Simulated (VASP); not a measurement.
# LuAl2 (Fd-3m) in VASP: relaxation of cell and atoms with PBEsol

Aim: the relaxation of cell and atoms of LuAl2 with PBEsol.

All numbers are computed with VASP 6.6.1; they aren't measurements. Logs are shortened: lines on timing, memory, paths and dates and some standing lists are left out, and cuts for length are marked.

## Step 1: Starting point

The structure is cubic, space group Fd-3m (No. 227). The conventional cell has a = 7.712 Å, b = 7.712 Å, c = 7.712 Å, α = 90.00°, β = 90.00°, γ = 90.00°. Around Lu (site symmetry -43m) lie 12 Al at 3.20 Å and 4 Lu at 3.34 Å. Around Al (site symmetry -3m) lie 6 Al at 2.73 Å.

The cell comes from a database or a generator and needn't be the stable form of this composition.

## Step 2: Relaxation of cell and atoms, PBEsol

Contents of INCAR:

```
PREC = Accurate ; ENCUT = 600
EDIFF = 1E-7 ; ISMEAR = 0
SIGMA = 0.1 ; LREAL = False
LASPH = True ; NELM = 80
ALGO = Normal ; ISIF = 3
LWAVE = False ; LCHARG = False
GGA = PS ; IBRION = 2
NSW = 80 ; EDIFFG = -0.004
```

Contents of KPOINTS:

```
Automatic mesh
0
Gamma
  8 8 8
```

Contents of POSCAR:

```
LuAl2
1.0
    0.0000000000      3.8561654500      3.8561654500
    3.8561654500      0.0000000000      3.8561654500
    3.8561654500      3.8561654500      0.0000000000
Lu Al
2 4
Direct
    0.5000000000      0.5000000000      0.5000000000
    0.7500000000      0.7500000000      0.7500000000
    0.1250000000      0.1250000000      0.1250000000
    0.6250000000      0.1250000000      0.1250000000
    0.1250000000      0.6250000000      0.1250000000
    0.1250000000      0.1250000000      0.6250000000
```

Potentials or basis: VASP PAW PBE potentials, release 64 (Lu, Al).

Run with:

```
$ cat potpaw_PBE.64/Lu/POTCAR potpaw_PBE.64/Al/POTCAR > POTCAR
$ mpirun -np 1 vasp_std > vasp.out
```

OUTCAR:

```text
PREC = Accurate
   ENCUT = 600
   EDIFF = 1E-7
   ISMEAR = 0
   LREAL = False
   LASPH = True
   NELM = 80
   ISIF = 3
   GGA = PS
   IBRION = 2
   NSW = 80
   EDIFFG = -0.004

 ion  position               nearest neighbor table
   1  0.500  0.500  0.500-   3 3.20   5 3.20   6 3.20   3 3.20   4 3.20   6 3.20   3 3.20   4 3.20
                             5 3.20   4 3.20   5 3.20   6 3.20   2 3.34   2 3.34   2 3.34   2 3.34
   2  0.750  0.750  0.750-   4 3.20   5 3.20   6 3.20   3 3.20   4 3.20   5 3.20   3 3.20   4 3.20
                             6 3.20   3 3.20   5 3.20   6 3.20   1 3.34   1 3.34   1 3.34   1 3.34
   3  0.125  0.125  0.125-   4 2.73   5 2.73   6 2.73   6 2.73   5 2.73   4 2.73   1 3.20   2 3.20
                             1 3.20   2 3.20   1 3.20   2 3.20
   4  0.625  0.125  0.125-   3 2.73   6 2.73   5 2.73   3 2.73   5 2.73   6 2.73   2 3.20   1 3.20
                             1 3.20   2 3.20   2 3.20   1 3.20
   5  0.125  0.625  0.125-   3 2.73   6 2.73   3 2.73   4 2.73   6 2.73   4 2.73   2 3.20   1 3.20
                             2 3.20   2 3.20   1 3.20   1 3.20
   6  0.125  0.125  0.625-   3 2.73   3 2.73   4 2.73   5 2.73   5 2.73   4 2.73   1 3.20   2 3.20
                             1 3.20   2 3.20   1 3.20   2 3.20

  LATTYP: Found a face centered cubic cell.
 ALAT       =     7.7123309000

  Lattice vectors:

 A1 = (   0.0000000000,   3.8561654500,   3.8561654500)
 A2 = (   3.8561654500,   0.0000000000,   3.8561654500)
 A3 = (   3.8561654500,   3.8561654500,   0.0000000000)

Analysis of symmetry for initial positions (statically):
=====================================================================
 Subroutine PRICEL returns:
 Original cell was already a primitive cell.

 Routine SETGRP: Setting up the symmetry group for a
 face centered cubic supercell.

 Subroutine GETGRP returns: Found 48 space group operations
 (whereof 24 operations were pure point group operations)
 out of a pool of 48 trial point group operations.

The static configuration has the point symmetry T_d .
 The point group associated with its full space group is O_h .

Analysis of symmetry for dynamics (positions and initial velocities):
=====================================================================
 Subroutine PRICEL returns:
 Original cell was already a primitive cell.

 Routine SETGRP: Setting up the symmetry group for a
 face centered cubic supercell.

 Subroutine GETGRP returns: Found 48 space group operations
 (whereof 24 operations were pure point group operations)
 out of a pool of 48 trial point group operations.

The dynamic configuration has the point symmetry T_d .
 The point group associated with its full space group is O_h .

 Subroutine INISYM returns: Found 48 space group operations
 (whereof 24 operations are pure point group operations),
 and found     1 'primitive' translations

----------------------------------------------------------------------------------------

                                     Primitive cell

  volume of cell :     114.6825

  direct lattice vectors                    reciprocal lattice vectors
     0.000000000  3.856165450  3.856165450    -0.129662486  0.129662486  0.129662486
     3.856165450  0.000000000  3.856165450     0.129662486 -0.129662486  0.129662486
     3.856165450  3.856165450  0.000000000     0.129662486  0.129662486 -0.129662486

  length of vectors
     5.453441478  5.453441478  5.453441478     0.224582014  0.224582014  0.224582014

  position of ions in fractional coordinates (direct lattice)
     0.500000000  0.500000000  0.500000000
     0.750000000  0.750000000  0.750000000
     0.125000000  0.125000000  0.125000000
     0.625000000  0.125000000  0.125000000
     0.125000000  0.625000000  0.125000000
     0.125000000  0.125000000  0.625000000

  ion indices of the primitive-cell ions
   primitive index   ion index
                 1           1
                 2           2
                 3           3
                 4           4
                 5           5
                 6           6

----------------------------------------------------------------------------------------

 KPOINTS: Automatic mesh

Automatic generation of k-mesh.
 Grid dimensions read from file:
 generate k-points for:    8    8    8

 Generating k-lattice:

  Cartesian coordinates                     Fractional coordinates (reciprocal lattice)
    -0.016207811  0.016207811  0.016207811     0.125000000  0.000000000  0.000000000
     0.016207811 -0.016207811  0.016207811     0.000000000  0.125000000  0.000000000
     0.016207811  0.016207811 -0.016207811     0.000000000  0.000000000  0.125000000

  Length of vectors
     0.028072752  0.028072752  0.028072752

  Shift w.r.t. Gamma in fractional coordinates (k-lattice)
     0.000000000  0.000000000  0.000000000

 Subroutine IBZKPT returns following result:
 ===========================================

 Found     29 irreducible k-points:

 Following reciprocal coordinates:
            Coordinates               Weight
  0.000000  0.000000  0.000000      1.000000
  0.125000  0.000000  0.000000      8.000000
  0.250000  0.000000  0.000000      8.000000
  0.375000  0.000000  0.000000      8.000000
  0.500000  0.000000  0.000000      4.000000
  0.125000  0.125000  0.000000      6.000000
[... 16 lines left out ...]
  0.500000  0.250000  0.125000     48.000000
 -0.375000  0.250000  0.125000     24.000000
 [... further k-points ...]
   k-points           NKPTS =     29   k-points in BZ     NKDIM =     29   number of bands    NBANDS=     37
   number of dos      NEDOS =    301   number of ions     NIONS =      6
   total plane-waves  NPLWV = 110592
   dimension x,y,z NGX =    48 NGY =   48 NGZ =   48
   dimension x,y,z NGXF=    96 NGYF=   96 NGZF=   96
   ions per type =               2   4
   NGX,Y,Z   is equivalent  to a cutoff of  14.63, 14.63, 14.63 a.u.
   NGXF,Y,Z  is equivalent  to a cutoff of  29.27, 29.27, 29.27 a.u.
 SYSTEM =  unknown system
   PREC   = accura    normal or accurate (medium, high low for compatibility)
   ISTART =      0    job   : 0-new  1-cont  2-samecut
   ICHARG =      2    charge: 1-file 2-atom 10-const
   ISPIN  =      1    spin polarized calculation?
   LNONCOLLINEAR =      F non collinear calculations
   LSORBIT =      F    spin-orbit coupling
   LASPH  =      T    aspherical Exc in radial PAW
   ENCUT  =  600.0 eV  44.10 Ry    6.64 a.u.  10.89 10.89 10.89*2*pi/ulx,y,z
   NELM   =     80;   NELMIN=  2; NELMDL= -5     # of ELM steps
   EDIFF  = 0.1E-06   stopping-criterion for ELM
   LREAL  =      F    real-space projection
   EDIFFG = -.4E-02   stopping-criterion for IOM
   NSW    =     80    number of steps for IOM
   IBRION =      2    ionic relax: 0-MD 1-quasi-New 2-CG
   NFREE  =      1    steps in history (QN), initial steepest desc. (CG)
   ISIF   =      3    stress and relaxation
   ISYM   =      2    0-nonsym 1-usesym 2-fastsym
   POTIM  = 0.5000    time-step for ionic-motion
   TEBEG  =    0.0;   TEEND  =   0.0 temperature during run
   PSTRESS=    0.0 pullay stress
   NELECT =      62.0000    total number of electrons
   NUPDOWN=      -1.0000    fix difference up-down
   EMIN   =  10.00;   EMAX   =-10.00  energy-range for DOS
   EFERMI =   0.00;   METHOD = LEGACY
   ISMEAR =     0;   SIGMA  =   0.10  broadening in eV -4-tet -1-fermi 0-gaus
   EFERMI_NEDOS =   21; number of points for ismear=-14 and -15
   IALGO  =     38    algorithm
   IMIX   =      4    mixing-type and parameters
     AMIX     =   0.40;   BMIX     =  1.00
     AMIX_MAG =   1.60;   BMIX_MAG =  1.00
  volume/ion in A,a.u.               =      19.11       128.99
  Fermi-wavevector in a.u.,A,eV,Ry     =   1.333643  2.520221 24.199388  1.778605
  Thomas-Fermi vector in A             =   2.462486
   LORBIT       =      0    0 simple, 1 ext, 2 COOP (PROOUT), +10 PAW based schemes
   GGA     = PS    functional components
   LHFCALC =     F    Hartree Fock is set to
   AEXX    =    0.0000 exact exchange contribution
   IVDW    =     0    specifies the selected vdW correction
   LEPSILON=     F    determine dielectric tensor
   LRPA    =     F    only Hartree local field effects (RPA)
 conjugate gradient relaxation of ions
 non-spin polarized calculation
 Gauss-broadening in eV      SIGMA  =   0.10
  energy-cutoff  :      600.00
  volume of cell :      114.68
 maximum number of plane-waves:      3860
 NGX is ok and might be reduce to    48
   NGX = 21   NGY = 21   NGZ = 21

--------------------------------------- Ionic step        1  -------------------------------------------

 number of electron      62.0000005 magnetization

 Free energy of the ion-electron system (eV)
  ---------------------------------------------------
  ext. energy  EPLUGINS =         0.00000000
  ---------------------------------------------------
  free energy    TOTEN  =       -29.21985240 eV

  energy without entropy =      -29.19704797  energy(sigma->0) =      -29.20845018

------------------------ aborting loop because EDIFF is reached ----------------------------------------

  FORCE on cell =-STRESS in cart. coord.  units (eV):
  Direction    XX          YY          ZZ          XY          YZ          ZX
  --------------------------------------------------------------------------------------
  -------------------------------------------------------------------------------------
  Total       -0.8180915     -0.8180915     -0.8180915      0.0000000      0.0000000      0.0000000
  in kB      -11.4291904    -11.4291904    -11.4291904      0.0000000      0.0000000      0.0000000
  external PRESSURE =     -11.4291904 kB  Pullay stress =       0.0000000 kB
[... 65 lines left out ...]
  energy  without entropy=      -29.2014740213  energy(sigma->0) =      -29.21271042

--------------------------------------- Ionic step        3  -------------------------------------------

 number of electron      62.0000015 magnetization

 Free energy of the ion-electron system (eV)
  ---------------------------------------------------
  ext. energy  EPLUGINS =         0.00000000
  ---------------------------------------------------
  free energy    TOTEN  =       -29.22529962 eV

  energy without entropy =      -29.20272269  energy(sigma->0) =      -29.21401116

 E-fermi :   5.6298     XC(G=0): -10.9211

 val. band max:        5.6289650740   @ k =  -0.3750   0.3750   0.0000
 cond. band min:       5.6744172181   @ k =  -0.3750   0.3750   0.1250
 fundamental gap:      0.0454521441
 Fermi energy:         5.6298072145

 k-point     1 :       0.0000    0.0000    0.0000
  band No.  band energies     occupation
      1     -50.2142      2.00000
      2     -50.1806      2.00000
      3     -20.9913      2.00000
      4     -20.9913      2.00000
      5     -20.9913      2.00000
      6     -20.7931      2.00000
[... 949 lines left out ...]
     36       8.7180      0.00000
     37       9.4442      0.00000

 [... further k-points ...]
[... 5 lines left out ...]
  --------------------------------------------------------------------------------------
  -------------------------------------------------------------------------------------
  Total        0.0043464      0.0043464      0.0043464     -0.0000000      0.0000000      0.0000000
  in kB        0.0615319      0.0615319      0.0615319     -0.0000000      0.0000000      0.0000000
  external PRESSURE =       0.0615319 kB  Pullay stress =       0.0000000 kB
[... 21 lines left out ...]
  FREE ENERGIE OF THE ION-ELECTRON SYSTEM (eV)
  ---------------------------------------------------
  free  energy   TOTEN  =       -29.2252996175 eV

  energy  without entropy=      -29.2027226931  energy(sigma->0) =      -29.21401116

 reached required accuracy - stopping structural energy minimisation
```

Wall time 15 min (1 thread of Intel Xeon Platinum 8375C at 2.90GHz (Ice Lake), shared host); peak memory 0.4 GiB.

Results:

| Property | Result |
| --- | --- |
| Free energy | -29.2253 eV |
| Relaxed volume | 18.86 Å³/atom |
| Relaxed cell | a = 5.429 Å, b = 5.429 Å, c = 5.429 Å, α = 60.00°, β = 60.00°, γ = 60.00° |
| Space group after relaxing (to 0.05 Å) | Fd-3m (No. 227) |
| Energy gained by relaxing | 0.9 meV/atom |
| Ionic steps | 3 |
| Pressure after relaxing | 0.0 GPa |
| Band gap on the k mesh | none (metal or under the smearing width) |

The path:
```tsv
step	energy change (eV)	largest force (eV/Å)	pressure (GPa)	volume (Å³)
1	0.0000	0.0000	-1.14	114.68
2	-0.0041	0.0000	0.52	112.43
3	-0.0054	0.0000	0.01	113.17
```

Final structure:
```
CELL_PARAMETERS angstrom
0.00000 3.83917 3.83917
3.83917 0.00000 3.83917
3.83917 3.83917 0.00000
ATOMIC_POSITIONS crystal
Lu 0.50000 0.50000 0.50000
Lu 0.75000 0.75000 0.75000
Al 0.12500 0.12500 0.12500
Al 0.62500 0.12500 0.12500
Al 0.12500 0.62500 0.12500
Al 0.12500 0.12500 0.62500
```

Caveat: the PAW data sets were made with another functional, which shifts forces and pressure a little.
